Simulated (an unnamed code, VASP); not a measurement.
# Cross-check of Al (Aluminum) between VASP and the unnamed code, part 2 of 2

Wanted: the spread between two codes on one cell, functional and k mesh. The cell is taken from a series of runs on this material, whose earlier steps may have relaxed, scaled, displaced or heated it; both programs get it as it stands.

VASP 6.6.1 and the unnamed code.

So far: The structure; VASP: elastic constants, r2SCAN.

### 3. The unnamed code: elastic constants, r2SCAN

Level of this step: the unnamed code beside VASP: Kohn-Sham DFT, plane waves, r2SCAN (unnamed code).

The unnamed code runs on its PAW soft_1 files.

The same cell, functional, mesh and smearing now go to the unnamed code, which takes its cutoff from its data sets.

input.yaml reads:

```yaml
crystal:
  lattice:
    - [0.0, 1.9968553669, 1.9968553669]
    - [1.9968553669, 0.0, 1.9968553669]
    - [1.9968553669, 1.9968553669, 0.0]
  atoms:
    - { symbol: Al, position: [0.0, 0.0, 0.0] }
kpoints:
  mp_grid: { grid: [22, 22, 22] }
hamiltonian:
  xc: r2scan
  pseudopotentials: { kind: paw, paw: { folder: soft_1 } }
scf:
  occupations: { method: fermi_dirac, width: 0.15 }
output:
  forces: true
  stress: true
  eigenvalues: true
elastic:
  mode: relaxed_ion
  amplitude: 0.01
```

Command:

```sh
> dft run input.yaml --threads 4 --pin off --max-ram 15360MiB --backend cpu --events-out ev --progress --plain --runs-dir out
```

Numbers of over 12 decimals in the logs are rounded to 6 here.

The log of the run:

```text
Engine: dft, aarch64-unknown-linux-gnu
Pseudopotentials: kind: paw
Pseudopotential: Al, paw, valence charge 3, recommended cutoff 500 eV (meta_gga), soft_1/Al.paw
Functional definition: r2SCAN
  parameter k0 = 0.174
  parameter k1 = 0.065
  parameter a1 = 4.9479
  exchange = r2scan_x(k0 = k0, k1 = k1, a1 = a1)
  correlation = r2scan_c
Crystal: 1 atoms, lattice volume = 15.925 Å³
Basis set: ecut = 500 eV, 411 PW (Γ), exchange–correlation on 96×96×96 points (64 copies of the dense FFT grid, shifted against one another)
Bands: 6, of which v1, the nominal top of the filled ones, is band 2 counted from 1 (1 counted from 0)
Symmetry: 48 space group operations
Space group: Fm-3m (ITA 225), of the structure as read, at distance tolerance 2.5e-5 Å
k-points: 328 of 10648
Non-local potential: Al, projectors of the file, l = 0: 2, l = 1: 2, l = 2: 1
PAW form: soft (Blöchl's): semilocal exchange-correlation on the pseudo side does not see the compensation charge
PAW frozen core: Al, regenerated for the run's functional (the file was generated under x = pbe(κ = 0.804, μ = 0.219515), c = pbe(β = 0.066725))
PAW one-centre angular grid: Al, 302 points (default); XC on 160 Gauss nodes
Initial density: superposition of atomic densities (chi_scale 0.1, normalization cell)
Initial wavefunctions: pseudopotential atomic-orbital guess
Functional: x = r2scan, c = r2scan; τ floored in thin density (d = 2e-4 eV/Å³)
SCF iter   1: F=—  HF=-540.410944 eV  |F-HF|=—  |Δ(HF+E_count)|=         —  Δρ=2.57e-2  dr2=1.11e-1  dr2_τ=4.33e-3  ethr=3.10e-3  ⟨swp⟩=4.2  Hψ=16541  notcnv=0
preconditioner: auto → none  [metal: Δε(μ)=0.024 eV  Ē_g=14.508 eV  σ=0.150 eV  W_gap=0.04  n_scr=0 (ndim 8)  ℏωp=16.1 eV  f_vac=0.000  D(μ)=0.35/eV (n_scr^D=0)]
SCF iter   2: F=—  HF=-540.422034 eV  |F-HF|=—  |Δ(HF+E_count)|=   1.11e-2  Δρ=1.35e-2  dr2=3.03e-2  dr2_τ=1.20e-4  ethr=3.10e-3  ⟨swp⟩=2.0  Hψ=5517  notcnv=0  defer=61
SCF iter   3: F=—  HF=-540.427137 eV  |F-HF|=—  |Δ(HF+E_count)|=   5.10e-3  Δρ=6.36e-4  dr2=6.19e-5  dr2_τ=5.21e-7  ethr=1.01e-3  ⟨swp⟩=2.2  Hψ=3325  notcnv=0  defer=63
SCF iter   4: F=—  HF=-540.427128 eV  |F-HF|=—  |Δ(HF+E_count)|=   8.69e-6  Δρ=1.04e-4  dr2=9.13e-7  dr2_τ=3.65e-8  ethr=2.06e-6  ⟨swp⟩=1.8  Hψ=2229  notcnv=0  defer=63
SCF iter   5: F=—  HF=-540.427130 eV  |F-HF|=—  |Δ(HF+E_count)|=   1.65e-6  Δρ=1.64e-5  dr2=4.24e-8  dr2_τ=2.02e-10  ethr=3.04e-8  ⟨swp⟩=2.0  Hψ=2424  notcnv=0  defer=63
SCF iter   6: F=—  HF=-540.427130 eV  |F-HF|=—  |Δ(HF+E_count)|=   3.83e-9  Δρ=3.75e-6  dr2=2.36e-9  dr2_τ=1.03e-11  ethr=1.41e-9  ⟨swp⟩=1.0  Hψ=1905  notcnv=0  defer=63
SCF iter   7: F=—  HF=-540.427130 eV  |F-HF|=—  |Δ(HF+E_count)|=  2.40e-10  Δρ=1.16e-7  dr2=1.59e-12  dr2_τ=2.04e-14  ethr=7.88e-11  ⟨swp⟩=1.6  Hψ=2186  notcnv=0  defer=63
SCF iter   8: F=-540.427130 eV  HF=-540.427130 eV  |F-HF|=2.27e-13  |Δ(HF+E_count)|=  1.93e-12  Δρ=1.50e-8  dr2=3.20e-14  dr2_τ=2.06e-16  ethr=1.00e-12  ⟨swp⟩=4.9  Hψ=5526  notcnv=0
the search or the solves at the SCF's close seem to have found levels that the self-consistency loop had missed (the run counts 1). By its estimate they hold under 1e-12 electrons; where the run keeps them, the occupations were computed again with them
SCF 1 converged in 8 iterations: F = -540.427130 eV  dr2 = 3.20e-14
  greatest PAW one-centre occupation: 0.439 electrons in one spin orbital (limit 2), on the Al atom at site 0 (counted from 0), in its partial waves of l = 0
Initial density: handed on by an earlier stage of this run
Initial wavefunctions: those handed on with the density
iter 1 solved again at ethr=1.00e-12 eV; its pass at ethr=3.10e-3 eV (dr2=3.79e-14 eV) is discarded
SCF iter   1: F=—  HF=-540.427130 eV  |F-HF|=—  |Δ(HF+E_count)|=         —  Δρ=1.50e-8  dr2=3.21e-14  dr2_τ=2.07e-16  ethr=1.00e-12  ⟨swp⟩=1.0  Hψ=17416  notcnv=0
preconditioner: auto → none  [metal: Δε(μ)=0.054 eV  Ē_g=14.432 eV  σ=0.150 eV  W_gap=0.09  n_scr=0 (ndim 8)  ℏωp=16.1 eV  f_vac=0.000  D(μ)=0.35/eV (n_scr^D=0)]
[...]
SCF 2 converged in 2 iterations: F = -540.427130 eV  dr2 = 7.72e-15
Crystal: 1 atoms, lattice volume = 15.606 Å³
Basis set: ecut = 500 eV, 395 PW (Γ), exchange–correlation on 96×96×96 points (64 copies of the dense FFT grid, shifted against one another)
Symmetry: 16 space group operations
k-points: 834 of 10648
[...]
preconditioner: auto → none  [metal: Δε(μ)=0.003 eV  Ē_g=14.613 eV  σ=0.150 eV  W_gap=0.00  n_scr=0 (ndim 8)  ℏωp=16.3 eV  f_vac=0.000  D(μ)=0.35/eV (n_scr^D=0)]
[...]
SCF 5 converged in 3 iterations: F = -540.426388 eV  dr2 = 3.30e-14
Crystal: 1 atoms, lattice volume = 15.765 Å³
[...]
preconditioner: auto → none  [metal: Δε(μ)=0.010 eV  Ē_g=14.525 eV  σ=0.150 eV  W_gap=0.02  n_scr=0 (ndim 8)  ℏωp=16.2 eV  f_vac=0.000  D(μ)=0.35/eV (n_scr^D=0)]
[...]
SCF 6 converged in 3 iterations: F = -540.426371 eV  dr2 = 7.60e-14
  greatest PAW one-centre occupation: 0.440 electrons in one spin orbital (limit 2), on the Al atom at site 0 (counted from 0), in its partial waves of l = 0
Crystal: 1 atoms, lattice volume = 15.923 Å³
Symmetry: 8 space group operations
k-points: 1530 of 10648
[...]
SCF 8 converged in 5 iterations: F = -540.426138 eV  dr2 = 2.04e-14
Crystal: 1 atoms, lattice volume = 15.924 Å³
SCF iter   1: F=—  HF=-540.426882 eV  |F-HF|=—  |Δ(HF+E_count)|=         —  Δρ=2.20e-6  dr2=6.94e-10  dr2_τ=9.73e-13  ethr=1.00e-12  ⟨swp⟩=7.0  Hψ=80938  notcnv=0  defer=76
preconditioner: auto → none  [metal: Δε(μ)=0.012 eV  Ē_g=14.428 eV  σ=0.150 eV  W_gap=0.02  n_scr=0 (ndim 8)  ℏωp=16.1 eV  f_vac=0.000  D(μ)=0.35/eV (n_scr^D=0)]
SCF iter   2: F=—  HF=-540.426882 eV  |F-HF|=—  |Δ(HF+E_count)|=  2.18e-10  Δρ=9.67e-7  dr2=1.19e-10  dr2_τ=3.52e-12  ethr=1.00e-12  ⟨swp⟩=2.0  Hψ=23754  notcnv=0  defer=75
SCF iter   3: F=-540.426882 eV  HF=-540.426882 eV  |F-HF|=1.59e-12  |Δ(HF+E_count)|=  9.99e-11  Δρ=5.64e-8  dr2=4.24e-14  dr2_τ=3.12e-14  ethr=1.00e-12  ⟨swp⟩=2.7  Hψ=28963  notcnv=0
SCF 9 converged in 3 iterations: F = -540.426882 eV  dr2 = 4.24e-14
SCF iter   1: F=—  HF=-540.426882 eV  |F-HF|=—  |Δ(HF+E_count)|=         —  Δρ=2.21e-6  dr2=6.95e-10  dr2_τ=9.71e-13  ethr=1.00e-12  ⟨swp⟩=7.5  Hψ=82177  notcnv=0  defer=87
SCF iter   2: F=—  HF=-540.426882 eV  |F-HF|=—  |Δ(HF+E_count)|=  2.19e-10  Δρ=9.68e-7  dr2=1.19e-10  dr2_τ=3.52e-12  ethr=1.00e-12  ⟨swp⟩=2.0  Hψ=23751  notcnv=0  defer=86
SCF iter   3: F=-540.426882 eV  HF=-540.426882 eV  |F-HF|=1.25e-12  |Δ(HF+E_count)|=  1.00e-10  Δρ=5.65e-8  dr2=4.47e-14  dr2_τ=3.11e-14  ethr=1.00e-12  ⟨swp⟩=2.7  Hψ=28978  notcnv=0
SCF 10 converged in 3 iterations: F = -540.426882 eV  dr2 = 4.47e-14
SCF converged after 2 iterations
Free energy (F): -540.427130 eV
Harris-Foulkes:  -540.427130 eV  (|F-HF|=0.00e0)
Internal energy: -540.401118 eV  (E = F + TS)
E sigma→0 (E₀):  -540.414124 eV
Entropy (-TS):   -0.026012 eV (-26.012 meV/atom)
Fermi energy:    8.331154 eV
--- Per-component energies (eV) ---
  E_band       = 10.572923
  E_kinetic    = 23.210552
  E_local      = 11.358214  (includes V_loc(G=0)·N_el)
  E_nonlocal   = 9.416050
  E_hartree    = 0.120756
  E_xc         = -35.170799
  E_vxc        = -31.585926  (∫ρ·V_xc dr)
  E_paw        = -474.885883  (= ΣΔE_a)
  E_vpaw       = -3.293962  (= ΣTr[D̂ρ^β])
  E_aug_tail   = 0.000001  (compensation charges beyond the density's cutoff)
  E_vtau       = 1.226479  (kinetic-family band-sum trace: ∫τ·v_τ [+ j·A + Jᵃ·Aᵃ] dr)
  E_ewald      = -74.389901
  E_core_change = -0.060108  (= ΣΔE_core)
  E_smearing   = -0.026012  (= −TS)
  E_closure    = 0.000000  (closes the sum)
  Σ components = -540.427130   (vs F -540.427130, Δ=0.00e0)
--- Forces (eV/Å), atoms counted from 1 ---
  atom   1  Al     0.00000000    -0.00000000     0.00000000
  max |Σ_I F_I| component: 7.06e-34 eV/Å
--- Stress (GPa, compression-positive) ---
       -0.007591       0.000000       0.000000
       -0.000000      -0.007591      -0.000000
       -0.000000      -0.000000      -0.007591
  P = ⅓ Tr σ = -0.0076 GPa (-0.076 kbar)
--- Band table (eV; the first three rows and the last of 328) ---
  k-point 0: bands = ["-3.7511", "21.8042", "21.8042", "21.8042", "24.0747", "24.0747"]
  k-point 1: bands = ["-3.6902", "20.6990", "21.6320", "21.6320", "24.3436", "24.3436"]
  k-point 2: bands = ["-3.5074", "18.8155", "21.2676", "21.2676", "24.5399", "24.9911"]
  k-point 327: bands = ["6.9509", "7.7723", "8.2195", "10.1801", "24.2266", "25.9565"]
--- Elastic constants: 2 strain directions × 4 members + reference (group order 48) ---
  dense FFT box of the reference and of every strained cell: 24×24×24
  strains applied: 11, 23; error gains: componentwise 1.00 (the most a stress slope's error grows in a printed constant), spectral 1.73 (1 for all six strains in a standard setting)
  C = ∂σ_k/∂η_j (tension-positive GPa; Voigt order 11 22 33 23 13 12):
       151.175     62.733     62.733     -0.000     -0.000      0.000
        62.733    151.175     62.733      0.000      0.000     -0.000
        62.733     62.733    151.175     -0.000      0.000      0.000
         0.000     -0.000     -0.000     49.833      0.000     -0.000
        -0.000      0.000      0.000     -0.000     49.833      0.000
         0.000     -0.000     -0.000      0.000      0.000     49.833
  reference stress σ⁰ (GPa):      0.008      0.008      0.008      0.000      0.000      0.000
  C* (energy form; C + prestress term) asymmetry max|C*_kj − C*_jk| = 4.263e-14 GPa — a small one proves nothing (zero by symmetry where the batch's group is 432, −43m or m−3m); a large one is finite-difference/SCF noise where every solve meets its electron count
  moduli (Voigt/Reuss/Hill, GPa): K = 92.21/92.21/92.21   G = 47.59/47.43/47.51   E = 121.63   ν = 0.280
  mechanically stable: yes (min eigenvalue of sym C = 49.83 GPa)
  strain η (Voigt 11):  stress-route row diagonal C_11 = 151.17 GPa, energy-path curvature d²(F+E_count+ΔE)/dδ²/Ω₀ = 151.24 GPa
    cells at ±δ against ±2δ: C11 150.70 and 149.26 GPa, apart by 0.95 % of the column's largest entry
         δ    σ_11 (GPa)             F (eV)   n_scf  n_hpsi   n_pw
    -2.000e-2      -3.1770        -540.4240298       7   98880    407   relax 0 steps, max|allowed force component| 0.00e0 eV/Å
    -1.000e-2      -1.5470        -540.4263711       3   84022    411   relax 0 steps, max|allowed force component| 0.00e0 eV/Å
     1.000e-2       1.4669        -540.4263876       3   83906    420   relax 0 steps, max|allowed force component| 0.00e0 eV/Å
     2.000e-2       2.7934        -540.4242581       6   89625    427   relax 0 steps, max|allowed force component| 0.00e0 eV/Å
  strain η (Voigt 23):  stress-route row diagonal C_44 = 49.83 GPa, energy-path curvature d²(F+E_count+ΔE)/dδ²/Ω₀ = 49.83 GPa
    cells at ±δ against ±2δ: C44 49.86 and 49.93 GPa, apart by 0.14 % of the column's largest entry
         δ    σ_23 (GPa)             F (eV)   n_scf  n_hpsi   n_pw
    -2.000e-2      -0.9985        -540.4261382       6  176366    416   relax 0 steps, max|allowed force component| 0.00e0 eV/Å
    -1.000e-2      -0.4986        -540.4268820       3  153182    417   relax 0 steps, max|allowed force component| 0.00e0 eV/Å
     1.000e-2       0.4986        -540.4268820       3  151963    417   relax 0 steps, max|allowed force component| 0.00e0 eV/Å
     2.000e-2       0.9985        -540.4261382       5  161533    416   relax 0 steps, max|allowed force component| 0.00e0 eV/Å
```

It took 34 s on 4 threads of Arm Neoverse V1, shared host; peak memory 0.58 GiB.

### 4. Comparison

Known differences besides the potentials themselves: VASP keeps PBE cores, the unnamed code makes them for the functional; the cutoff is 500 eV in the unnamed code and 550 eV in VASP; VASP takes each elastic constant from one size of strain, the unnamed code from those that its log lists. Total energies have different zeros and are not compared.

Both answers:

```csv
quantity,unnamed code,VASP,difference
C11 (GPa),151.2,149.4,+1.15 %
C22 (GPa),151.2,149.4,+1.15 %
C33 (GPa),151.2,149.4,+1.15 %
C12 (GPa),62.7,63.0,-0.42 %
C13 (GPa),62.7,63.0,-0.42 %
C23 (GPa),62.7,63.0,-0.42 %
C44 (GPa),49.8,49.7,+0.31 %
C55 (GPa),49.8,49.7,+0.31 %
C66 (GPa),49.8,49.7,+0.31 %
```

### 5. Results

* difference in C11 (elastic constants, r2SCAN): 1.2 %

In words: The difference in C11 is 1.2 % (elastic constants, r2SCAN), within the 5 % picked in this series as the mark of a large difference. How closely two codes agree says nothing of how well the functional describes the real material.

[Lines on the potential files, build, host, timing and source positions are cut from VASP's logs without a mark.]

[Logs are printed without paths, hosts, clocks, repeated set-up lines and the standing remarks that a program may print on its own settings, such as how far it seeks lower states.]

[Hosts, paths, dates, database ids (printed as entryN), source tags and the programs' standing remarks are cut or masked in the printed files.]

[VASP runs that did not converge can be left out without a line of their own.]
